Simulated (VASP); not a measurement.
# VRu (Pm-3m) in VASP: a series of runs

The runs below take VRu through single point, with r2SCAN.

Program: VASP 6.6.1. These are calculated values, not measurements. Logs are shortened: lines on timing, memory, paths and dates and some standing lists are left out, and cuts for length are marked.

## 1. The cell of the first run

It takes space group Pm-3m (No. 221, cubic). Conventional cell: a = 2.871 Å, b = 2.871 Å, c = 2.871 Å, α = 90.00°, β = 90.00°, γ = 90.00°. Within 3.3 Å of V (site symmetry m-3m) lie 8 Ru at 2.49 Å and 6 V at 2.87 Å. Within 3.3 Å of Ru (site symmetry m-3m) lie 8 V at 2.49 Å and 6 Ru at 2.87 Å.

## 2. Single point, r2SCAN, collinear spin, ferrimagnetic start (11.84 Å³/atom)

The input, POSCAR:

```
VRu
1.0
    2.8714342224      0.0000000000      0.0000000000
    0.0000000000      2.8714342224      0.0000000000
    0.0000000000      0.0000000000      2.8714342224
V Ru
1 1
Direct
    0.5000000000      0.5000000000      0.5000000000
    0.0000000000      0.0000000000      0.0000000000
```

The input, INCAR.step1:

```
SYSTEM = VRu
PREC = Accurate ; ENCUT = 520
ISMEAR = 0 ; SIGMA = 0.1
LREAL = .FALSE. ; LASPH = .TRUE.
NELM = 150 ; ISPIN = 2
MAGMOM = 1.02 -0.23 ; LMAXMIX = 4
NBANDS = 24 ; GGA = PE
ALGO = Normal ; EDIFF = 1E-4
LWAVE = .TRUE. ; LCHARG = .FALSE.
```

The input, INCAR.step2:

```
SYSTEM = VRu
PREC = Accurate ; ENCUT = 520
EDIFF = 1E-6 ; ISMEAR = 0
SIGMA = 0.1 ; LREAL = .FALSE.
LASPH = .TRUE. ; NELM = 150
ALGO = Normal ; ISIF = 2
LWAVE = .FALSE. ; LCHARG = .FALSE.
ISPIN = 2 ; MAGMOM = 1.02 -0.23
LORBIT = 11 ; LMAXMIX = 4
METAGGA = R2SCAN ; LMIXTAU = .TRUE.
NBANDS = 24 ; ISTART = 1
```

The input, KPOINTS:

```
regular mesh
0
G
  14 14 14
  0 0 0
```

Potentials or basis: VASP PAW PBE potentials, release 64 (V_sv, Ru_pv).

Command:

```console
> cat potpaw_PBE.64/V_sv/POTCAR potpaw_PBE.64/Ru_pv/POTCAR > POTCAR
> cp INCAR.step1 INCAR
> mpirun -np 1 vasp_std > vasp.out
> cp INCAR.step2 INCAR
> mpirun -np 1 vasp_std > vasp.out
```

OUTCAR:

```text
SYSTEM = VRu
   PREC = Accurate
   ENCUT = 520
   EDIFF = 1E-6
   ISMEAR = 0
   LREAL = .FALSE.
   LASPH = .TRUE.
   NELM = 150
   ISIF = 2
   ISPIN = 2
   LORBIT = 11
   METAGGA = R2SCAN
   ISTART = 1

 ion  position               nearest neighbor table
   1  0.500  0.500  0.500-   2 2.49   2 2.49   2 2.49   2 2.49   2 2.49   2 2.49   2 2.49   2 2.49

   2  0.000  0.000  0.000-   1 2.49   1 2.49   1 2.49   1 2.49   1 2.49   1 2.49   1 2.49   1 2.49

  LATTYP: Found a simple cubic cell.
 ALAT       =     2.8714342224

  Lattice vectors:

 A1 = (   2.8714342224,   0.0000000000,   0.0000000000)
 A2 = (   0.0000000000,   2.8714342224,   0.0000000000)
 A3 = (   0.0000000000,   0.0000000000,   2.8714342224)

Analysis of symmetry for initial positions (statically):
=====================================================================
 Subroutine PRICEL returns:
 Original cell was already a primitive cell.

 Routine SETGRP: Setting up the symmetry group for a
 simple cubic supercell.

 Subroutine GETGRP returns: Found 48 space group operations
 (whereof 48 operations were pure point group operations)
 out of a pool of 48 trial point group operations.

The static configuration has the point symmetry O_h .

Analysis of symmetry for dynamics (positions and initial velocities):
=====================================================================
 Subroutine PRICEL returns:
 Original cell was already a primitive cell.

 Routine SETGRP: Setting up the symmetry group for a
 simple cubic supercell.

 Subroutine GETGRP returns: Found 48 space group operations
 (whereof 48 operations were pure point group operations)
 out of a pool of 48 trial point group operations.

The dynamic configuration has the point symmetry O_h .

Analysis of structural, dynamic, and magnetic symmetry:
=====================================================================
 Subroutine PRICEL returns:
 Original cell was already a primitive cell.

 Routine SETGRP: Setting up the symmetry group for a
 simple cubic supercell.

 Subroutine GETGRP returns: Found 48 space group operations
 (whereof 48 operations were pure point group operations)
 out of a pool of 48 trial point group operations.

The overall configuration has the point symmetry O_h .

 Subroutine INISYM returns: Found 48 space group operations
 (whereof 48 operations are pure point group operations),
 and found     1 'primitive' translations

----------------------------------------------------------------------------------------

                                     Primitive cell

  volume of cell :      23.6754

  direct lattice vectors                    reciprocal lattice vectors
     2.871434222  0.000000000  0.000000000     0.348258021  0.000000000  0.000000000
     0.000000000  2.871434222  0.000000000     0.000000000  0.348258021  0.000000000
     0.000000000  0.000000000  2.871434222     0.000000000  0.000000000  0.348258021

  length of vectors
     2.871434222  2.871434222  2.871434222     0.348258021  0.348258021  0.348258021

  position of ions in fractional coordinates (direct lattice)
     0.500000000  0.500000000  0.500000000
     0.000000000  0.000000000  0.000000000

  ion indices of the primitive-cell ions
   primitive index   ion index
                 1           1
                 2           2

----------------------------------------------------------------------------------------

 KPOINTS: regular mesh

Automatic generation of k-mesh.
 Grid dimensions read from file:
 generate k-points for:   14   14   14

 Generating k-lattice:

  Cartesian coordinates                     Fractional coordinates (reciprocal lattice)
     0.024875573  0.000000000  0.000000000     0.071428571  0.000000000  0.000000000
     0.000000000  0.024875573  0.000000000     0.000000000  0.071428571  0.000000000
     0.000000000  0.000000000  0.024875573     0.000000000  0.000000000  0.071428571

  Length of vectors
     0.024875573  0.024875573  0.024875573

  Shift w.r.t. Gamma in fractional coordinates (k-lattice)
     0.000000000  0.000000000  0.000000000

 Subroutine IBZKPT returns following result:
 ===========================================

 Found    120 irreducible k-points:

 Following reciprocal coordinates:
            Coordinates               Weight
  0.000000  0.000000  0.000000      1.000000
  0.071429  0.000000  0.000000      6.000000
  0.142857  0.000000  0.000000      6.000000
  0.214286  0.000000  0.000000      6.000000
  0.285714  0.000000  0.000000      6.000000
  0.357143  0.000000  0.000000      6.000000
[... 16 lines left out ...]
  0.285714  0.214286  0.000000     24.000000
  0.357143  0.214286  0.000000     24.000000
 [... further k-points ...]
   k-points           NKPTS =    120   k-points in BZ     NKDIM =    120   number of bands    NBANDS=     24
   number of dos      NEDOS =    301   number of ions     NIONS =      2
   total plane-waves  NPLWV =  13824
   dimension x,y,z NGX =    24 NGY =   24 NGZ =   24
   dimension x,y,z NGXF=    48 NGYF=   48 NGZF=   48
   ions per type =               1   1
   NGX,Y,Z   is equivalent  to a cutoff of  13.90, 13.90, 13.90 a.u.
   NGXF,Y,Z  is equivalent  to a cutoff of  27.79, 27.79, 27.79 a.u.
 SYSTEM =  VRu
   PREC   = accura    normal or accurate (medium, high low for compatibility)
   ISTART =      1    job   : 0-new  1-cont  2-samecut
   ICHARG =      0    charge: 1-file 2-atom 10-const
   ISPIN  =      2    spin polarized calculation?
   LNONCOLLINEAR =      F non collinear calculations
   LSORBIT =      F    spin-orbit coupling
   LASPH  =      T    aspherical Exc in radial PAW
   ENCUT  =  520.0 eV  38.22 Ry    6.18 a.u.   5.34  5.34  5.34*2*pi/ulx,y,z
   NELM   =    150;   NELMIN=  2; NELMDL=  0     # of ELM steps
   EDIFF  = 0.1E-05   stopping-criterion for ELM
   LREAL  =      F    real-space projection
   EDIFFG = 0.1E-04   stopping-criterion for IOM
   NSW    =      0    number of steps for IOM
   IBRION =     -1    ionic relax: 0-MD 1-quasi-New 2-CG
   NFREE  =      0    steps in history (QN), initial steepest desc. (CG)
   ISIF   =      2    stress and relaxation
   ISYM   =      2    0-nonsym 1-usesym 2-fastsym
   POTIM  = 0.5000    time-step for ionic-motion
   TEBEG  =    0.0;   TEEND  =   0.0 temperature during run
   PSTRESS=    0.0 pullay stress
   NELECT =      27.0000    total number of electrons
   NUPDOWN=      -1.0000    fix difference up-down
   EMIN   =  10.00;   EMAX   =-10.00  energy-range for DOS
   EFERMI =   0.00;   METHOD = LEGACY
   ISMEAR =     0;   SIGMA  =   0.10  broadening in eV -4-tet -1-fermi 0-gaus
   EFERMI_NEDOS =   21; number of points for ismear=-14 and -15
   IALGO  =     38    algorithm
   IMIX   =      4    mixing-type and parameters
     AMIX     =   0.40;   BMIX     =  1.00
     AMIX_MAG =   1.60;   BMIX_MAG =  1.00
  volume/ion in A,a.u.               =      11.84        79.88
  Fermi-wavevector in a.u.,A,eV,Ry     =   1.710398  3.232184 39.803324  2.925462
  Thomas-Fermi vector in A             =   2.788705
   LORBIT       =     11    0 simple, 1 ext, 2 COOP (PROOUT), +10 PAW based schemes
   METAGGA = R2SCAN    functional components
   LHFCALC =     F    Hartree Fock is set to
   AEXX    =    0.0000 exact exchange contribution
   IVDW    =     0    specifies the selected vdW correction
   LEPSILON=     F    determine dielectric tensor
   LRPA    =     F    only Hartree local field effects (RPA)
 spin polarized calculation
 Gauss-broadening in eV      SIGMA  =   0.10
  energy-cutoff  :      520.00
  volume of cell :       23.68
 maximum number of plane-waves:       657
 NGX is ok and might be reduce to    24
   NGX = 11   NGY = 11   NGZ = 11

 number of electron      26.9999996 magnetization      -0.0013413

 number of electron      26.9999996 magnetization       0.0010063

 Free energy of the ion-electron system (eV)
  ---------------------------------------------------
  ext. energy  EPLUGINS =         0.00000000
  ---------------------------------------------------
  free energy    TOTEN  =       -39.75917874 eV

  energy without entropy =      -39.74524200  energy(sigma->0) =      -39.75221037

 E-fermi :  14.2461     XC(G=0): -15.6636

 val. band max:       14.2443553844   @ k =   0.4286   0.2857   0.0714
 cond. band min:      14.2472005120   @ k =   0.4286   0.0714   0.0000
 fundamental gap:      0.0028451276
 Fermi energy:        14.2460919894

 spin component 1

 k-point     1 :       0.0000    0.0000    0.0000
  band No.  band energies     occupation
      1     -53.2478      1.00000
      2     -30.6815      1.00000
      3     -30.6815      1.00000
      4     -30.6815      1.00000
      5     -25.8096      1.00000
      6     -25.8096      1.00000
[... 16 lines left out ...]
     23      33.5279      0.00000
     24      33.5279      0.00000
[... 598 lines left out ...]
      2     -30.9319      1.00000
      3     -30.7752      1.00000
      4     -30.6037      1.00000
      5     -26.0522      1.00000
      6     -25.9033      1.00000
[... 16 lines left out ...]
     23      31.8413      0.00000
     24      32.0429      0.00000

 [... further k-points ...]

 spin component 2

 k-point     1 :       0.0000    0.0000    0.0000
  band No.  band energies     occupation
      1     -53.2463      1.00000
      2     -30.6818      1.00000
      3     -30.6818      1.00000
      4     -30.6818      1.00000
      5     -25.8082      1.00000
      6     -25.8082      1.00000
[... 16 lines left out ...]
     23      33.5281      0.00000
     24      33.5281      0.00000
[... 598 lines left out ...]
      2     -30.9322      1.00000
      3     -30.7755      1.00000
      4     -30.6039      1.00000
      5     -26.0507      1.00000
      6     -25.9019      1.00000
[... 16 lines left out ...]
     23      31.8418      0.00000
     24      32.0430      0.00000

 [... further k-points ...]

------------------------ aborting loop because EDIFF is reached ----------------------------------------

  FORCE on cell =-STRESS in cart. coord.  units (eV):
  Direction    XX          YY          ZZ          XY          YZ          ZX
  --------------------------------------------------------------------------------------
  -------------------------------------------------------------------------------------
  Total        6.3667745      6.3667745      6.3667745     -0.0000000      0.0000000     -0.0000000
  in kB      430.8572806    430.8572806    430.8572806     -0.0000000      0.0000000     -0.0000000
  external PRESSURE =     430.8572806 kB  Pullay stress =       0.0000000 kB

 VOLUME and BASIS-vectors are now :
 -----------------------------------------------------------------------------
  energy-cutoff  :      520.00
  volume of cell :       23.68
      direct lattice vectors                 reciprocal lattice vectors
     2.871434222  0.000000000  0.000000000     0.348258021  0.000000000  0.000000000
     0.000000000  2.871434222  0.000000000     0.000000000  0.348258021  0.000000000
     0.000000000  0.000000000  2.871434222     0.000000000  0.000000000  0.348258021

 POSITION                                       TOTAL-FORCE (eV/Angst)
 -----------------------------------------------------------------------------------
      1.43572      1.43572      1.43572         0.000000      0.000000      0.000000
      0.00000      0.00000      0.00000         0.000000      0.000000      0.000000
 -----------------------------------------------------------------------------------
    total drift:                                0.000000      0.000000     -0.000000

  FREE ENERGIE OF THE ION-ELECTRON SYSTEM (eV)
  ---------------------------------------------------
  free  energy   TOTEN  =       -39.7591787390 eV

  energy  without entropy=      -39.7452420024  energy(sigma->0) =      -39.75221037

 total charge

# of ion       s       p       d       tot
------------------------------------------
    1        2.369   6.334   3.132  11.834
    2        0.465   6.387   6.142  12.994
--------------------------------------------------
tot          2.833  12.720   9.274  24.827

 magnetization (x)

# of ion       s       p       d       tot
------------------------------------------
    1        0.000   0.000   0.001   0.001
    2        0.000   0.000  -0.000  -0.000
--------------------------------------------------
tot          0.000   0.000   0.001   0.001
```

It took 19 min on 1 thread of Oxide Virtual Turin-like, shared host; peak memory 0.2 GiB.

Results:

| Item | Value |
| --- | --- |
| Free energy | -39.7592 eV |
| Pressure | 43.1 GPa |
| Net moment | 0.00 μB per cell |
| Valence electrons inside the program's atomic spheres | V 11.83; Ru 12.99 |

Caveat: the cell stands under pressure; an empty level that is flat over the whole mesh marks a ghost state of the potentials, not a band; the PAW data sets were made with another functional, which shifts forces and pressure a little.

## 3. Single point, r2SCAN, collinear spin, ferrimagnetic start (12.24 Å³/atom)

This run uses another cell than the first one, of 12.24 Å³/atom.

The input, POSCAR:

```
VRu
1.0
    2.9037002289      0.0000000000      0.0000000000
    0.0000000000      2.9037002289      0.0000000000
    0.0000000000      0.0000000000      2.9037002289
V Ru
1 1
Direct
    0.5000000000      0.5000000000      0.5000000000
    0.0000000000      0.0000000000      0.0000000000
```

The input, INCAR.step1:

```
SYSTEM = VRu
ALGO = Normal
EDIFF = 1E-4
ENCUT = 520
GGA = PE
ISMEAR = 0
ISPIN = 2
LASPH = .TRUE.
LCHARG = .FALSE.
LMAXMIX = 4
LREAL = .FALSE.
LWAVE = .TRUE.
MAGMOM = 1.02 -0.23
NBANDS = 24
NELM = 150
PREC = Accurate
SIGMA = 0.1
```

The input, INCAR.step2:

```
SYSTEM = VRu
ALGO = Normal
EDIFF = 1E-7
ENCUT = 520
ISIF = 2
ISMEAR = 0
ISPIN = 2
ISTART = 1
LASPH = .TRUE.
LCHARG = .FALSE.
LMAXMIX = 4
LMIXTAU = .TRUE.
LORBIT = 11
LREAL = .FALSE.
LWAVE = .FALSE.
MAGMOM = 1.02 -0.23
METAGGA = R2SCAN
NBANDS = 24
NELM = 150
PREC = Accurate
SIGMA = 0.1
```

The input, KPOINTS:

```
k-points
0
G
  14 14 14
  0 0 0
```

Potentials or basis: VASP PAW PBE potentials, release 64 (V_sv, Ru_pv).

Command:

```console
> cat potpaw_PBE.64/V_sv/POTCAR potpaw_PBE.64/Ru_pv/POTCAR > POTCAR
> cp INCAR.step1 INCAR
> mpirun -np 1 vasp_std > vasp.out
> cp INCAR.step2 INCAR
> mpirun -np 1 vasp_std > vasp.out
```

Wall time 25 min (1 thread of Oxide Virtual Turin-like, shared host); peak memory 0.21 GiB.

It converged, with:

```
Free energy                                           : -39.9403 eV
Pressure                                              : 29.0 GPa
Net moment                                            : 0.00 μB per cell
Valence electrons inside the program's atomic spheres : V 11.75; Ru 12.92
```

Levels at points of the mesh, in eV from the Fermi level:
Spin up:
| k point | band 9 | band 10 | band 11 | band 12 | band 13 | band 14 | band 15 | band 16 | band 17 | band 18 |
| --- | --- | --- | --- | --- | --- | --- | --- | --- | --- | --- |
| (0.00, 0.00, 0.00) | -6.82 | -6.82 | -2.55 | -2.55 | -2.55 | 0.81 | 0.81 | 2.57 | 2.57 | 2.57 |
| (0.50, 0.00, 0.00) | -4.82 | -4.29 | -2.79 | -2.79 | -2.28 | -1.17 | -0.51 | -0.51 | 0.71 | 2.17 |
| (0.50, 0.50, 0.00) | -6.41 | -4.56 | -4.56 | 0.35 | 0.45 | 0.89 | 0.89 | 1.06 | 1.86 | 3.14 |
| (0.50, 0.50, 0.50) | -5.06 | -5.06 | -2.56 | -2.56 | -2.56 | 0.47 | 0.47 | 1.94 | 1.94 | 8.19 |
Spin down:
| k point | band 10 | band 11 | band 12 | band 13 | band 14 | band 15 | band 16 | band 17 |
| --- | --- | --- | --- | --- | --- | --- | --- | --- |
| (0.00, 0.00, 0.00) | -6.82 | -2.55 | -2.55 | -2.55 | 0.81 | 0.81 | 2.57 | 2.57 |
| (0.50, 0.00, 0.00) | -4.29 | -2.79 | -2.79 | -2.28 | -1.17 | -0.51 | -0.51 | 0.71 |
| (0.50, 0.50, 0.00) | -4.56 | -4.56 | 0.35 | 0.45 | 0.89 | 0.89 | 1.06 | 1.86 |
| (0.50, 0.50, 0.50) | -5.06 | -2.56 | -2.56 | -2.56 | 0.47 | 0.47 | 1.94 | 1.94 |

Caveat: the cell stands under pressure; an empty level that is flat over the whole mesh marks a ghost state of the potentials, not a band; the PAW data sets were made with another functional, which shifts forces and pressure a little.
